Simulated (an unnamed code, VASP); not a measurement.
# AlN: VASP beside the unnamed code, part 2 of 2

Aim: how closely do two programs agree when they are given the same cell, functional and k mesh? The cell is taken from a series of VASP runs on this material, whose earlier steps may have relaxed, scaled or displaced it; both programs get it as it stands.

VASP 6.6.1 and the unnamed code.

So far: Set-up; VASP: relaxation of cell and atoms, HSE06.

### Step 3. The unnamed code: relaxation of cell and atoms, HSE06

Level of this step: the unnamed code beside VASP: Kohn-Sham DFT, plane waves, HSE06 (unnamed code).

The unnamed code runs on its default PAW (the set named soft_2) files.

The same cell, functional, mesh and smearing now go to the unnamed code, which takes its cutoff from its data sets.

input.yaml reads:

```yaml
crystal:
  lattice:
    - [3.10358751, 0.0, 0.0]
    - [-1.5517937551, 2.6877856266, 0.0]
    - [0.0, 0.0, 4.9683428411]
  atoms:
    - { symbol: Al, position: [0.6666666667, 0.3333333333, 0.5015173853] }
    - { symbol: Al, position: [0.3333333333, 0.6666666667, 0.0015173853] }
    - { symbol: "N", position: [0.6666666667, 0.3333333333, 0.8834826147] }
    - { symbol: "N", position: [0.3333333333, 0.6666666667, 0.3834826147] }
hamiltonian:
  xc: { exchange: pbe, correlation: pbe, exx: { coeff: 0.25, omega: 0.2 } }
  pseudopotentials: { kind: paw }
kpoints:
  mp_grid: { grid: [5, 5, 3] }
scf:
  occupations: { method: gaussian, width: 0.03 }
relax:
  f_tol: 0.01
  max_steps: 60
  cell: { stress_tol: 0.05 }
output:
  forces: true
  stress: true
```

Started as:

```
$ dft run input.yaml --threads 4 --pin off --max-ram 9216MiB --backend cpu --events-out ev --progress --plain --runs-dir out
```

Numbers of over 12 decimals in the logs are rounded to 6 here.

What it wrote:

```text
Engine: dft, aarch64-unknown-linux-gnu
Pseudopotentials: kind: paw
Pseudopotential: Al, paw, valence charge 3, recommended cutoff 420 eV (normal), Al.paw
Pseudopotential: N, paw, valence charge 5, recommended cutoff 420 eV (normal), N.paw
Functional definition: unnamed
  parameter a_1 = 0.25
  parameter omega_1 = 0.2/angstrom
  exchange = pbe_x + (-a_1)*pbe_x_sr(omega_1) + a_1*exact_x_sr(omega_1)
  correlation = pbe_c
Crystal: 4 atoms, lattice volume = 41.445 Å³
Basis set: ecut = 420 eV, 809 PW (Γ), exchange–correlation on 48×48×72 points (8 copies of the dense FFT grid, shifted against one another)
Bands: 12, of which v1, the nominal top of the filled ones, is band 8 counted from 1 (7 counted from 0)
Symmetry: 12 space group operations
Space group: P63mc (ITA 186), of the structure as read, at distance tolerance 3.5e-5 Å
k-points: 10 of 75 (time reversal used)
Non-local potential: Al, projectors of the file, l = 0: 2, l = 1: 2, l = 2: 1
Non-local potential: N, projectors of the file, l = 0: 2, l = 1: 2, l = 2: 1
PAW form: soft (Blöchl's): semilocal exchange-correlation on the pseudo side does not see the compensation charge
PAW frozen core: Al, regenerated for the run's functional, and the local potential with it (the file was generated under x = pbe(κ = 0.804, μ = 0.219515), c = pbe(β = 0.066725))
PAW frozen core: N, regenerated for the run's functional, and the local potential with it (the file was generated under x = pbe(κ = 0.804, μ = 0.219515), c = pbe(β = 0.066725))
PAW one-centre angular grid: Al, 110 points (default); XC on 64 Gauss nodes
PAW one-centre angular grid: N, 110 points (default); XC on 64 Gauss nodes
Initial density: superposition of atomic densities (neutral atoms: chi_scale 0, normalization atom), corrected by the library's trained network
Initial wavefunctions: pseudopotential atomic-orbital guess
Functional: x = pbe(κ = 0.804, μ = 0.219515), c = pbe(β = 0.066725), warm-up for x = pbe(κ = 0.804, μ = 0.219515) + 0.25 (exact − pbe) at short range (hse, ω = 0.2 Å⁻¹), c = pbe(β = 0.066725)
SCF iter   1: F=—  HF=-1848.469231 eV  |F-HF|=—  |Δ(HF+E_count)|=         —  Δρ=9.14e-4  dr2=1.60e-4  ethr=1.77e-3  ⟨swp⟩=8.9  Hψ=681  notcnv=0
preconditioner: auto → none  [insulator: Δε(μ)=4.257 eV  Ē_g=13.198 eV  σ=0.030 eV  W_gap=1.00  n_scr=2 (ndim 8)  ℏωp=23.1 eV  f_vac=0.000  D(μ)=0.00/eV (n_scr^D=0)]
SCF iter   2: F=—  HF=-1848.469808 eV  |F-HF|=—  |Δ(HF+E_count)|=   5.77e-4  Δρ=4.49e-4  dr2=3.18e-5  ethr=1.00e-6  ⟨swp⟩=4.5  Hψ=432  notcnv=0  defer=1
SCF iter   3: F=—  HF=-1848.469865 eV  |F-HF|=—  |Δ(HF+E_count)|=   5.64e-5  Δρ=1.83e-4  dr2=3.73e-6  ethr=1.99e-7  ⟨swp⟩=2.3  Hψ=205  notcnv=0
SCF iter   4: F=—  HF=-1848.469882 eV  |F-HF|=—  |Δ(HF+E_count)|=   1.71e-5  Δρ=4.13e-5  dr2=5.40e-7  ethr=2.33e-8  ⟨swp⟩=3.7  Hψ=288  notcnv=0
iter 5 solved again at ethr=4.15e-11 eV; its pass at ethr=3.38e-9 eV (dr2=6.64e-9 eV) is discarded
SCF iter   5: F=—  HF=-1848.469882 eV  |F-HF|=—  |Δ(HF+E_count)|=   3.00e-8  Δρ=6.03e-6  dr2=6.87e-9  ethr=4.15e-11  ⟨swp⟩=4.2  Hψ=542  notcnv=0
SCF iter   6: F=—  HF=-1848.469882 eV  |F-HF|=—  |Δ(HF+E_count)|=  5.73e-10  Δρ=3.29e-6  dr2=1.93e-9  ethr=4.15e-11  ⟨swp⟩=2.0  Hψ=200  notcnv=0
SCF iter   7: F=—  HF=-1848.469882 eV  |F-HF|=—  |Δ(HF+E_count)|=  1.82e-11  Δρ=6.56e-7  dr2=1.66e-10  ethr=1.21e-11  ⟨swp⟩=2.0  Hψ=200  notcnv=0
SCF iter   8: F=-1848.469882 eV  HF=-1848.469882 eV  |F-HF|=1.11e-11  |Δ(HF+E_count)|=  2.86e-11  Δρ=1.98e-7  dr2=1.50e-11  ethr=1.04e-12  ⟨swp⟩=3.4  Hψ=269  notcnv=0
SCF 1 converged in 8 iterations: F = -1848.469882 eV  dr2 = 1.50e-11
  greatest PAW one-centre occupation: 0.788 electrons in one spin orbital (limit 2), on the N atom at site 2 (counted from 0), in its partial waves of l = 0
Initial density: handed on by an earlier stage of this run
Initial wavefunctions: those handed on with the density
Functional: x = pbe(κ = 0.804, μ = 0.219515) + 0.25 (exact − pbe) at short range (hse, ω = 0.2 Å⁻¹), c = pbe(β = 0.066725)
Exchange kernel: α = 0.2500, screened, ω = 0.2000 Å⁻¹, Wigner–Seitz truncation, v(0) = 1102.7125 eV·Å³, q-mesh 5×5×3, nearest image of the exchange supercell L = 14.91 Å, pair-density grid 15×15×24, without the augmentation charges, whose exchange is taken in its separable form by FFT convolution over the k-point mesh (sized by the pseudopotential files, 18×18×36 at the most), smooth part of the exact exchange by density-matrix convolution
Frozen-core exchange: fock
iter 1 solved again at ethr=3.71e-5 eV; its pass at ethr=1.00e-1 eV (dr2=5.94e-3 eV) is discarded
SCF iter   1: F=—  HF=-1849.423931 eV  |F-HF|=—  |Δ(HF+E_count)|=         —  Δρ=6.25e-3  dr2=7.59e-3  ethr=3.71e-5  ⟨swp⟩=5.5  Hψ=691  notcnv=0
preconditioner: auto → none  [insulator: Δε(μ)=5.604 eV  Ē_g=15.225 eV  σ=0.030 eV  W_gap=1.00  n_scr=2 (ndim 8)  ℏωp=23.1 eV  f_vac=0.000  D(μ)=0.00/eV (n_scr^D=0)]
SCF iter   2: F=—  HF=-1849.421179 eV  |F-HF|=—  |Δ(HF+E_count)|=   2.75e-3  Δρ=2.84e-3  dr2=2.17e-3  ethr=3.71e-5  ⟨swp⟩=2.0  Hψ=227  notcnv=0
SCF iter   3: F=—  HF=-1849.420505 eV  |F-HF|=—  |Δ(HF+E_count)|=   6.74e-4  Δρ=7.15e-5  dr2=4.88e-4  ethr=9.22e-6  ⟨swp⟩=2.0  Hψ=213  notcnv=0
[...]
Residual-converged pass: ⟨swp⟩=3.0  Hψ=279  notcnv=0  max |occ|·‖R‖ = 1.3e-7 eV (tolerance 1.3e-7 eV)  dr2=2.80e-12  dr2_onsite=6.87e-14  max |Δocc| = 0.0e0
hybrid outer 2: dexx = +8.997e-8 eV, tail = 1.51e-9 eV, Δε = 1.63e-3 eV (about 2.67e-5 eV left of the loop's levels), ΔF = 3.48e-4 eV/Å (tail 8.24e-5)
Exchange kernel: α = 0.2500, screened, ω = 0.2000 Å⁻¹, Wigner–Seitz truncation, v(0) = 1102.7125 eV·Å³, q-mesh 5×5×3, nearest image of the exchange supercell L = 14.91 Å, pair-density grid 15×15×24, without the augmentation charges, whose exchange is taken in its separable form by FFT convolution over the k-point mesh (sized by the pseudopotential files, 18×18×36 at the most), smooth part of the exact exchange by density-matrix convolution
Frozen-core exchange: fock
SCF iter   1: F=—  HF=-1849.425636 eV  |F-HF|=—  |Δ(HF+E_count)|=         —  Δρ=1.44e-6  dr2=5.34e-10  ethr=4.73e-11  ⟨swp⟩=9.7  Hψ=475  notcnv=0
preconditioner: auto → none  [insulator: Δε(μ)=5.653 eV  Ē_g=15.237 eV  σ=0.030 eV  W_gap=1.00  n_scr=2 (ndim 8)  ℏωp=23.1 eV  f_vac=0.000  D(μ)=0.00/eV (n_scr^D=0)]
SCF iter   2: F=-1849.425636 eV  HF=-1849.425636 eV  |F-HF|=2.73e-12  |Δ(HF+E_count)|=  1.83e-10  Δρ=2.58e-7  dr2=1.08e-11  ethr=3.26e-12  ⟨swp⟩=3.0  Hψ=265  notcnv=0
SCF 4 converged in 2 iterations: F = -1849.425636 eV  dr2 = 1.08e-11
  Residual-converged pass: ⟨swp⟩=3.0  Hψ=280  notcnv=0  max |occ|·‖R‖ = 1.2e-7 eV (tolerance 1.3e-7 eV)  dr2=1.17e-11  dr2_onsite=7.64e-12  max |Δocc| = 0.0e0
hybrid outer 3: dexx = +2.730e-11 eV, tail = 3.75e-11 eV, Δε = 4.30e-6 eV (about 7.43e-7 eV left of the loop's levels), ΔF = 2.48e-7 eV/Å (tail 1.41e-5)
relax step   1: F+E_penalty+E_count = -1849.42563634 eV  Δ(F+E_penalty+E_count) = +0.000e0 eV  max|allowed force component| = 1.999e-3 eV/Å  Δτ_max = 0.0000 Å  P = +0.185 GPa  Ω = 41.445 Å³  (22 SCF iters, accepted)
[...]
relax step   2: F+E_penalty+E_count = -1849.42562328 eV  Δ(F+E_penalty+E_count) = +1.306e-5 eV  max|allowed force component| = 1.083e-3 eV/Å  Δτ_max = 0.0003 Å  P = +0.086 GPa  Ω = 41.462 Å³  energy of the carried Pulay correction = -4.276e-5 eV  (10 SCF iters, accepted)
[...]
relax step   3: F+E_penalty+E_count = -1849.42558943 eV  Δ(F+E_penalty+E_count) = +3.385e-5 eV  max|allowed force component| = 1.080e-4 eV/Å  Δτ_max = 0.0001 Å  P = +0.001 GPa  Ω = 41.478 Å³  energy of the carried Pulay correction = -8.172e-5 eV  (9 SCF iters, accepted)
[...]
relax step   4: F+E_penalty+E_count = -1849.42565298 eV  Δ(F+E_penalty+E_count) = -6.354e-5 eV  max|allowed force component| = 1.277e-5 eV/Å  Δτ_max = 0.0000 Å  P = +0.004 GPa  Ω = 41.478 Å³  stress off target by 4.01e-3 GPa  SCF on the basis re-selected at this cell (its energy is not comparable with the rows above)  (7 SCF iters)
basis re-selected at this cell: Δ(F+E_penalty+E_count) = -6.354e-5 eV, ΔP = +0.002 GPa vs the last step (what re-selecting the basis moved, of the pressure what is left beyond the Pulay correction that the steps carried, after the strain that the cell walked since its last selection, with what the two solves' SCF thresholds leave and, on support functions, any second-order correction that the steps lacked; it is no m [...]
hybrid SCF converged: 2 outer / 7 inner (+0 warm-up), last move |dexx| = 4.83e-13 eV, tail = 3.34e-13 eV
Stability not checked: this state was not tested for a lower state beside it, because the functional holds exact exchange (a hybrid, or Hartree-Fock), whose exchange loop this test does not read (fock_operator; see scf.lower_state_search)
Free energy (F): -1849.425653 eV
Frozen-core exchange: fock
Harris-Foulkes:  -1849.425653 eV  (|F-HF|=1.14e-12)
Internal energy: -1849.425653 eV  (E = F + TS)
E sigma→0 (E₀):  -1849.425653 eV
Fermi energy:    9.130334 eV
--- Per-component energies (eV) ---
  E_band       = 8.583273
  E_kinetic    = 320.699935
  E_local      = -446.085005  (includes V_loc(G=0)·N_el)
  E_nonlocal   = 108.537148
  E_hartree    = 155.899742
  E_xc         = -165.120194
  E_vxc        = -173.890551  (∫ρ·V_xc dr)
  E_exx        = -36.170910  (= α·E_x^exact, valence–valence)
  E_paw        = -1193.842899  (= ΣΔE_a)
  E_vpaw       = -40.136112  (= ΣTr[D̂ρ^β])
  E_aug_tail   = 0.000192  (compensation charges beyond the density's cutoff)
  E_ewald      = -593.209558
  E_core_change = -0.134105  (= ΣΔE_core)
  E_smearing   = -0.000000  (= −TS)
  E_closure    = 0.000001  (closes the sum)
  Σ components = -1849.425653   (vs F -1849.425653, Δ=0.00e0)
--- Forces (eV/Å), atoms counted from 1 ---
  atom   1  Al    -0.00000000     0.00000000    -0.00002012
  atom   2  Al     0.00000000    -0.00000000    -0.00002012
  atom   3  N      0.00000000     0.00000000     0.00000542
  atom   4  N     -0.00000000    -0.00000000     0.00000542
  max |Σ_I F_I| component: 2.94e-5 eV/Å
--- Stress (GPa, compression-positive) ---
        0.004006      -0.000000      -0.000000
        0.000000       0.004006      -0.000000
       -0.000000      -0.000000       0.002736
  P = ⅓ Tr σ = 0.0036 GPa (0.036 kbar)
--- Band table (eV; the first three rows and the last of 10) ---
  k-point 0: bands = ["-10.4091", "-8.1112", "-0.2057", "5.3360", "5.3360", "6.0551", "6.0551", "6.3097", "11.9510", "14.5252"]
  k-point 1: bands = ["-9.9631", "-8.8570", "1.2638", "4.2945", "5.5073", "5.5073", "5.8665", "5.8665", "13.4675", "14.6735"]
  k-point 2: bands = ["-9.8808", "-7.8355", "0.4465", "3.3234", "4.2821", "4.7725", "5.9207", "6.0238", "13.6268", "15.7117"]
  k-point 9: bands = ["-7.9147", "-7.6623", "0.5560", "1.0579", "2.5584", "3.5390", "4.7056", "5.3181", "13.6273", "14.9725"]
  guard bands above this table: 2 of the run's 12 bands. The solve was not asked for them (output.publish_guard_bands: true or output.eigenvalues: true publishes all)
--- Relaxed structure (3 steps of the walk, 3 accepted, 1 SCFs on fresh bases) ---
  F+E_penalty+E_count = -1849.42565298 eV   max|allowed force component| = 1.277e-5 eV/Å   (the final SCF, on the basis selected at the relaxed cell)
  cell:  # Å, volume = 41.4778 Å³
    - [3.105187, 5.776464306195514e-11, 0]
    - [-1.552594, 2.689171, 0]
    - [0, 0, 4.967176]
  atoms:
    - { symbol: Al, position: [0.666667, 0.333333, 0.501437] }
    - { symbol: Al, position: [0.333333, 0.666667, 0.00143668] }
    - { symbol: N, position: [0.666667, 0.333333, 0.883563] }
    - { symbol: N, position: [0.333333, 0.666667, 0.383563] }
```

It took 51 s on 4 threads of Arm Neoverse N1, shared host; peak memory 0.59 GiB.

### Step 4. Differences

Known differences besides the potentials themselves: exact exchange at q = 0 is treated differently, which shows on coarse meshes; VASP keeps PBE cores, the unnamed code makes them for the functional; both relaxations stop at a tolerance, which leaves soft axes loose, and VASP keeps its plane-wave basis; the cutoff is 420 eV in the unnamed code and 520 eV in VASP; the unnamed code adds a Pulay correction to the stress that steers its cell, VASP none; VASP takes a coarser grid for exact exchange (PRECFOCK = Fast). Total energies have different zeros and are not compared.

Compared:

| quantity | unnamed code | VASP | difference |
| --- | --- | --- | --- |
| volume (Å³) | 41.48 | 41.44 | +0.08 % |
| edge a after relaxation, in the typed setting (Å) | 3.105 | 3.104 | +0.05 % |
| edge c after relaxation, in the typed setting (Å) | 4.967 | 4.968 | -0.02 % |

The walks stopped with 0.00 GPa left in the unnamed code and 0.03 GPa in VASP; each walk ends within a tolerance, so the volume difference is uncertain by about these residues over the bulk modulus, most in soft cells.

### Step 5. What came out

```json
{
 "difference in volume (relaxation of cell and atoms, HSE06)": "0.080 %"
}
```

The difference in volume is 0.080 % (relaxation of cell and atoms, HSE06), within the 1.2 % picked in this series as the mark of a large difference, as far as the stopping tolerances let one tell. Such differences can come from data sets, numerical settings and the points named under the comparisons, not from the functional's error against experiment.

[Lines on the potential files, build, host, timing and source positions are cut from VASP's logs without a mark.]

[Logs are printed without paths, hosts, clocks, repeated set-up lines and the standing remarks that a program may print on its own settings, such as how far it seeks lower states.]

[Hosts, paths, dates, database ids (printed as entryN), source tags and the programs' standing remarks are cut or masked in the printed files.]
